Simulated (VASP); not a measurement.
# AlRh (Pm-3m) in VASP: relaxation of cell and atoms with r2SCAN

Aim: the relaxation of cell and atoms of AlRh with r2SCAN.

Everything below comes from runs of VASP 6.6.1. Logs are shortened: lines on timing, memory, paths and dates and some standing lists are left out, and cuts for length are marked.

### Step 1. The cell of the first run

The structure is cubic, space group Pm-3m (No. 221). The conventional cell has a = 2.977 Å, b = 2.977 Å, c = 2.977 Å, α = 90.00°, β = 90.00°, γ = 90.00°. Al (site symmetry m-3m) has 8 Rh at 2.58 Å and 6 Al at 2.98 Å within 3.4 Å. Within 3.4 Å of Rh (site symmetry m-3m) lie 8 Al at 2.58 Å and 6 Rh at 2.98 Å.

### Step 2. Relaxation of cell and atoms, r2SCAN

Input file POSCAR:

```
AlRh
1.0
    2.9773224700      0.0000000000      0.0000000000
    0.0000000000      2.9773224700      0.0000000000
    0.0000000000      0.0000000000      2.9773224700
Al Rh
1 1
Direct
    0.0000000000      0.0000000000      0.0000000000
    0.5000000000      0.5000000000      0.5000000000
```

Input file INCAR.step1:

```
SYSTEM = AlRh
PREC     = Accurate       ! precision mode
ENCUT    = 600            ! plane-wave cutoff, eV
ISMEAR   = -1             ! smearing method
SIGMA    = 0.05           ! smearing width, eV
LREAL    = .FALSE.        ! projectors in reciprocal space
LASPH    = .TRUE.         ! aspherical terms in the spheres
NELM     = 80             ! most SCF steps
GGA      = PE             ! functional
ALGO     = Normal         ! electronic algorithm
EDIFF    = 1E-4           ! SCF threshold, eV
LWAVE    = .TRUE.         ! write WAVECAR
LCHARG   = .FALSE.        ! write CHGCAR
```

Input file INCAR.step2:

```
SYSTEM = AlRh
PREC     = Accurate       ! precision mode
ENCUT    = 600            ! plane-wave cutoff, eV
EDIFF    = 1E-6           ! SCF threshold, eV
ISMEAR   = -1             ! smearing method
SIGMA    = 0.05           ! smearing width, eV
LREAL    = .FALSE.        ! projectors in reciprocal space
LASPH    = .TRUE.         ! aspherical terms in the spheres
NELM     = 80             ! most SCF steps
ALGO     = Normal         ! electronic algorithm
ISIF     = 3              ! what is computed and relaxed
LWAVE    = .FALSE.        ! write WAVECAR
LCHARG   = .FALSE.        ! write CHGCAR
METAGGA  = R2SCAN         ! meta-GGA
LMIXTAU  = .TRUE.       
IBRION   = 2              ! ionic algorithm
NSW      = 100            ! ionic steps
EDIFFG   = -0.002         ! ionic threshold
ISTART   = 1
```

Input file KPOINTS:

```
Automatic mesh
0
G
  24 24 24
  0 0 0
```

Potentials or basis: VASP PAW PBE potentials, release 64 (Al, Rh_pv).

The run is started by

```
> cat potpaw_PBE.64/Al/POTCAR potpaw_PBE.64/Rh_pv/POTCAR > POTCAR
> cp INCAR.step1 INCAR
> mpirun -np 1 vasp_std > vasp.out
> cp INCAR.step2 INCAR
> mpirun -np 1 vasp_std > vasp.out
```

OUTCAR:

```text
SYSTEM = AlRh
   PREC = Accurate
   ENCUT = 600
   EDIFF = 1E-6
   ISMEAR = -1
   LREAL = .FALSE.
   LASPH = .TRUE.
   NELM = 80
   ISIF = 3
   METAGGA = R2SCAN
   IBRION = 2
   NSW = 100
   EDIFFG = -0.002
   ISTART = 1

 ion  position               nearest neighbor table
   1  0.000  0.000  0.000-   2 2.58   2 2.58   2 2.58   2 2.58   2 2.58   2 2.58   2 2.58   2 2.58

   2  0.500  0.500  0.500-   1 2.58   1 2.58   1 2.58   1 2.58   1 2.58   1 2.58   1 2.58   1 2.58

  LATTYP: Found a simple cubic cell.
 ALAT       =     2.9773224700

  Lattice vectors:

 A1 = (   2.9773224700,   0.0000000000,   0.0000000000)
 A2 = (   0.0000000000,   2.9773224700,   0.0000000000)
 A3 = (   0.0000000000,   0.0000000000,   2.9773224700)

Analysis of symmetry for initial positions (statically):
=====================================================================
 Subroutine PRICEL returns:
 Original cell was already a primitive cell.

 Routine SETGRP: Setting up the symmetry group for a
 simple cubic supercell.

 Subroutine GETGRP returns: Found 48 space group operations
 (whereof 48 operations were pure point group operations)
 out of a pool of 48 trial point group operations.

The static configuration has the point symmetry O_h .

Analysis of symmetry for dynamics (positions and initial velocities):
=====================================================================
 Subroutine PRICEL returns:
 Original cell was already a primitive cell.

 Routine SETGRP: Setting up the symmetry group for a
 simple cubic supercell.

 Subroutine GETGRP returns: Found 48 space group operations
 (whereof 48 operations were pure point group operations)
 out of a pool of 48 trial point group operations.

The dynamic configuration has the point symmetry O_h .

 Subroutine INISYM returns: Found 48 space group operations
 (whereof 48 operations are pure point group operations),
 and found     1 'primitive' translations

----------------------------------------------------------------------------------------

                                     Primitive cell

  volume of cell :      26.3923

  direct lattice vectors                    reciprocal lattice vectors
     2.977322470  0.000000000  0.000000000     0.335872251  0.000000000  0.000000000
     0.000000000  2.977322470  0.000000000     0.000000000  0.335872251  0.000000000
     0.000000000  0.000000000  2.977322470     0.000000000  0.000000000  0.335872251

  length of vectors
     2.977322470  2.977322470  2.977322470     0.335872251  0.335872251  0.335872251

  position of ions in fractional coordinates (direct lattice)
     0.000000000  0.000000000  0.000000000
     0.500000000  0.500000000  0.500000000

  ion indices of the primitive-cell ions
   primitive index   ion index
                 1           1
                 2           2

----------------------------------------------------------------------------------------

 KPOINTS: Automatic mesh

Automatic generation of k-mesh.
 Grid dimensions read from file:
 generate k-points for:   24   24   24

 Generating k-lattice:

  Cartesian coordinates                     Fractional coordinates (reciprocal lattice)
     0.013994677  0.000000000  0.000000000     0.041666667  0.000000000  0.000000000
     0.000000000  0.013994677  0.000000000     0.000000000  0.041666667  0.000000000
     0.000000000  0.000000000  0.013994677     0.000000000  0.000000000  0.041666667

  Length of vectors
     0.013994677  0.013994677  0.013994677

  Shift w.r.t. Gamma in fractional coordinates (k-lattice)
     0.000000000  0.000000000  0.000000000

 Subroutine IBZKPT returns following result:
 ===========================================

 Found    455 irreducible k-points:

 Following reciprocal coordinates:
            Coordinates               Weight
  0.000000  0.000000  0.000000      1.000000
  0.041667  0.000000  0.000000      6.000000
  0.083333  0.000000  0.000000      6.000000
  0.125000  0.000000  0.000000      6.000000
  0.166667  0.000000  0.000000      6.000000
  0.208333  0.000000  0.000000      6.000000
[... 16 lines left out ...]
  0.416667  0.041667  0.000000     24.000000
  0.458333  0.041667  0.000000     24.000000
 [... further k-points ...]
   k-points           NKPTS =    455   k-points in BZ     NKDIM =    455   number of bands    NBANDS=     13
   number of dos      NEDOS =    301   number of ions     NIONS =      2
   total plane-waves  NPLWV =  13824
   dimension x,y,z NGX =    24 NGY =   24 NGZ =   24
   dimension x,y,z NGXF=    48 NGYF=   48 NGZF=   48
   ions per type =               1   1
   NGX,Y,Z   is equivalent  to a cutoff of  13.40, 13.40, 13.40 a.u.
   NGXF,Y,Z  is equivalent  to a cutoff of  26.80, 26.80, 26.80 a.u.
 SYSTEM =  AlRh
   PREC   = accura    normal or accurate (medium, high low for compatibility)
   ISTART =      1    job   : 0-new  1-cont  2-samecut
   ICHARG =      0    charge: 1-file 2-atom 10-const
   ISPIN  =      1    spin polarized calculation?
   LNONCOLLINEAR =      F non collinear calculations
   LSORBIT =      F    spin-orbit coupling
   LASPH  =      T    aspherical Exc in radial PAW
   ENCUT  =  600.0 eV  44.10 Ry    6.64 a.u.   5.95  5.95  5.95*2*pi/ulx,y,z
   NELM   =     80;   NELMIN=  2; NELMDL=  0     # of ELM steps
   EDIFF  = 0.1E-05   stopping-criterion for ELM
   LREAL  =      F    real-space projection
   EDIFFG = -.2E-02   stopping-criterion for IOM
   NSW    =    100    number of steps for IOM
   IBRION =      2    ionic relax: 0-MD 1-quasi-New 2-CG
   NFREE  =      1    steps in history (QN), initial steepest desc. (CG)
   ISIF   =      3    stress and relaxation
   ISYM   =      2    0-nonsym 1-usesym 2-fastsym
   POTIM  = 0.5000    time-step for ionic-motion
   TEBEG  =    0.0;   TEEND  =   0.0 temperature during run
   PSTRESS=    0.0 pullay stress
   NELECT =      18.0000    total number of electrons
   NUPDOWN=      -1.0000    fix difference up-down
   EMIN   =  10.00;   EMAX   =-10.00  energy-range for DOS
   EFERMI =   0.00;   METHOD = LEGACY
   ISMEAR =    -1;   SIGMA  =   0.05  broadening in eV -4-tet -1-fermi 0-gaus
   EFERMI_NEDOS =   21; number of points for ismear=-14 and -15
   IALGO  =     38    algorithm
   IMIX   =      4    mixing-type and parameters
     AMIX     =   0.40;   BMIX     =  1.00
     AMIX_MAG =   1.60;   BMIX_MAG =  1.00
  volume/ion in A,a.u.               =      13.20        89.05
  Fermi-wavevector in a.u.,A,eV,Ry     =   1.441030  2.723152 28.253429  2.076568
  Thomas-Fermi vector in A             =   2.559708
   LORBIT       =      0    0 simple, 1 ext, 2 COOP (PROOUT), +10 PAW based schemes
   METAGGA = R2SCAN    functional components
   LHFCALC =     F    Hartree Fock is set to
   AEXX    =    0.0000 exact exchange contribution
   IVDW    =     0    specifies the selected vdW correction
   LEPSILON=     F    determine dielectric tensor
   LRPA    =     F    only Hartree local field effects (RPA)
 conjugate gradient relaxation of ions
 non-spin polarized calculation
  energy-cutoff  :      600.00
  volume of cell :       26.39
 maximum number of plane-waves:       912
 NGX is ok and might be reduce to    24
   NGX = 11   NGY = 11   NGZ = 11

--------------------------------------- Ionic step        1  -------------------------------------------

 number of electron      17.9999996 magnetization

 Free energy of the ion-electron system (eV)
  ---------------------------------------------------
  ext. energy  EPLUGINS =         0.00000000
  ---------------------------------------------------
  free energy    TOTEN  =       -33.22224281 eV

  energy without entropy =      -33.21855253  energy(sigma->0) =      -33.22039767

------------------------ aborting loop because EDIFF is reached ----------------------------------------

  FORCE on cell =-STRESS in cart. coord.  units (eV):
  Direction    XX          YY          ZZ          XY          YZ          ZX
  --------------------------------------------------------------------------------------
  -------------------------------------------------------------------------------------
  Total        0.0202522      0.0202522      0.0202522     -0.0000000     -0.0000000     -0.0000000
  in kB        1.2294323      1.2294323      1.2294323     -0.0000000     -0.0000000     -0.0000000
  external PRESSURE =       1.2294323 kB  Pullay stress =       0.0000000 kB
[... 57 lines left out ...]
  energy  without entropy=      -33.2185264832  energy(sigma->0) =      -33.22037767

--------------------------------------- Ionic step        3  -------------------------------------------

 number of electron      17.9999996 magnetization

 Free energy of the ion-electron system (eV)
  ---------------------------------------------------
  ext. energy  EPLUGINS =         0.00000000
  ---------------------------------------------------
  free energy    TOTEN  =       -33.22224618 eV

  energy without entropy =      -33.21855265  energy(sigma->0) =      -33.22039941

 E-fermi :  11.6273     XC(G=0): -13.6889

 val. band max:       11.6178457028   @ k =   0.5000   0.4167   0.1667
 cond. band min:      11.6353784722   @ k =   0.4583   0.3750   0.0833
 fundamental gap:      0.0175327694
 Fermi energy:        11.6272552402

 k-point     1 :       0.0000    0.0000    0.0000
  band No.  band energies     occupation
      1     -36.6554      2.00000
      2     -36.6554      2.00000
      3     -36.6554      2.00000
      4       0.1683      2.00000
      5       6.3910      2.00000
      6       6.3910      2.00000
      7       9.7301      2.00000
      8       9.7301      2.00000
      9       9.7301      2.00000
     10      17.0023      0.00000
     11      17.0023      0.00000
     12      17.0023      0.00000
     13      21.5317      0.00000
[... 353 lines left out ...]
 k-point    24 :       0.4583    0.0417    0.0000
  band No.  band energies     occupation
      1     -36.8165      2.00000
      2     -36.6443      2.00000
      3     -36.6414      2.00000
      4       3.8052      2.00000
      5       4.9825      2.00000
      6       7.1506      2.00000
      7       8.1857      2.00000
      8       8.1885      2.00000
      9       9.9132      2.00000
     10      11.9550      0.00284
     11      18.5107      0.00000
     12      21.5939      0.00000
     13      21.8756      0.00000

 [... further k-points ...]

------------------------ aborting loop because EDIFF is reached ----------------------------------------

  FORCE on cell =-STRESS in cart. coord.  units (eV):
  Direction    XX          YY          ZZ          XY          YZ          ZX
  --------------------------------------------------------------------------------------
  -------------------------------------------------------------------------------------
  Total        0.0036016      0.0036016      0.0036016      0.0000000     -0.0000000     -0.0000000
  in kB        0.2185530      0.2185530      0.2185530      0.0000000     -0.0000000     -0.0000000
  external PRESSURE =       0.2185530 kB  Pullay stress =       0.0000000 kB
[... 17 lines left out ...]
  FREE ENERGIE OF THE ION-ELECTRON SYSTEM (eV)
  ---------------------------------------------------
  free  energy   TOTEN  =       -33.2222461819 eV

  energy  without entropy=      -33.2185526462  energy(sigma->0) =      -33.22039941

 reached required accuracy - stopping structural energy minimisation
```

Wall time 22 min (1 thread of Oxide Virtual Turin-like, shared host); peak memory 0.29 GiB.

Results:

```
Free energy                           : -33.2222 eV
Relaxed volume                        : 13.20 Å³/atom
Relaxed cell                          : a = 2.978 Å, b = 2.978 Å, c = 2.978 Å, α = 90.00°, β = 90.00°, γ = 90.00°
Space group after relaxing (to 0.1 Å) : Pm-3m (No. 221)
Energy gained by relaxing             : 0.0 meV/atom
Ionic steps                           : 3
Pressure after relaxing               : 0.0 GPa
Band gap on the k mesh                : zero (bands 9 and 10 overlap by 3.03 eV)
```

Final structure:
```
CELL_PARAMETERS angstrom
2.97770 0.00000 0.00000
0.00000 2.97770 0.00000
0.00000 0.00000 2.97770
ATOMIC_POSITIONS crystal
Al 0.00000 0.00000 0.00000
Rh 0.50000 0.50000 0.50000
```

Levels at points of the mesh, in eV from the Fermi level:
```
           k point  band 5  band 6  band 7  band 8  band 9  band 10  band 11  band 12  band 13
(0.00, 0.00, 0.00)   -5.24   -5.24   -1.90   -1.90   -1.90     5.38     5.38     5.38     9.90
(0.50, 0.00, 0.00)   -6.99   -4.48   -3.47   -3.47   -1.68     0.31     6.84    10.44    10.44
(0.50, 0.50, 0.00)   -4.73   -3.10   -3.10   -2.77   -2.77    -0.56     3.65     4.73    10.60
(0.50, 0.50, 0.50)   -6.31   -6.31   -0.48   -0.48    2.30     2.92     2.92     2.92     6.97
```

Caveat: the PAW data sets were made with another functional, which shifts forces and pressure a little.
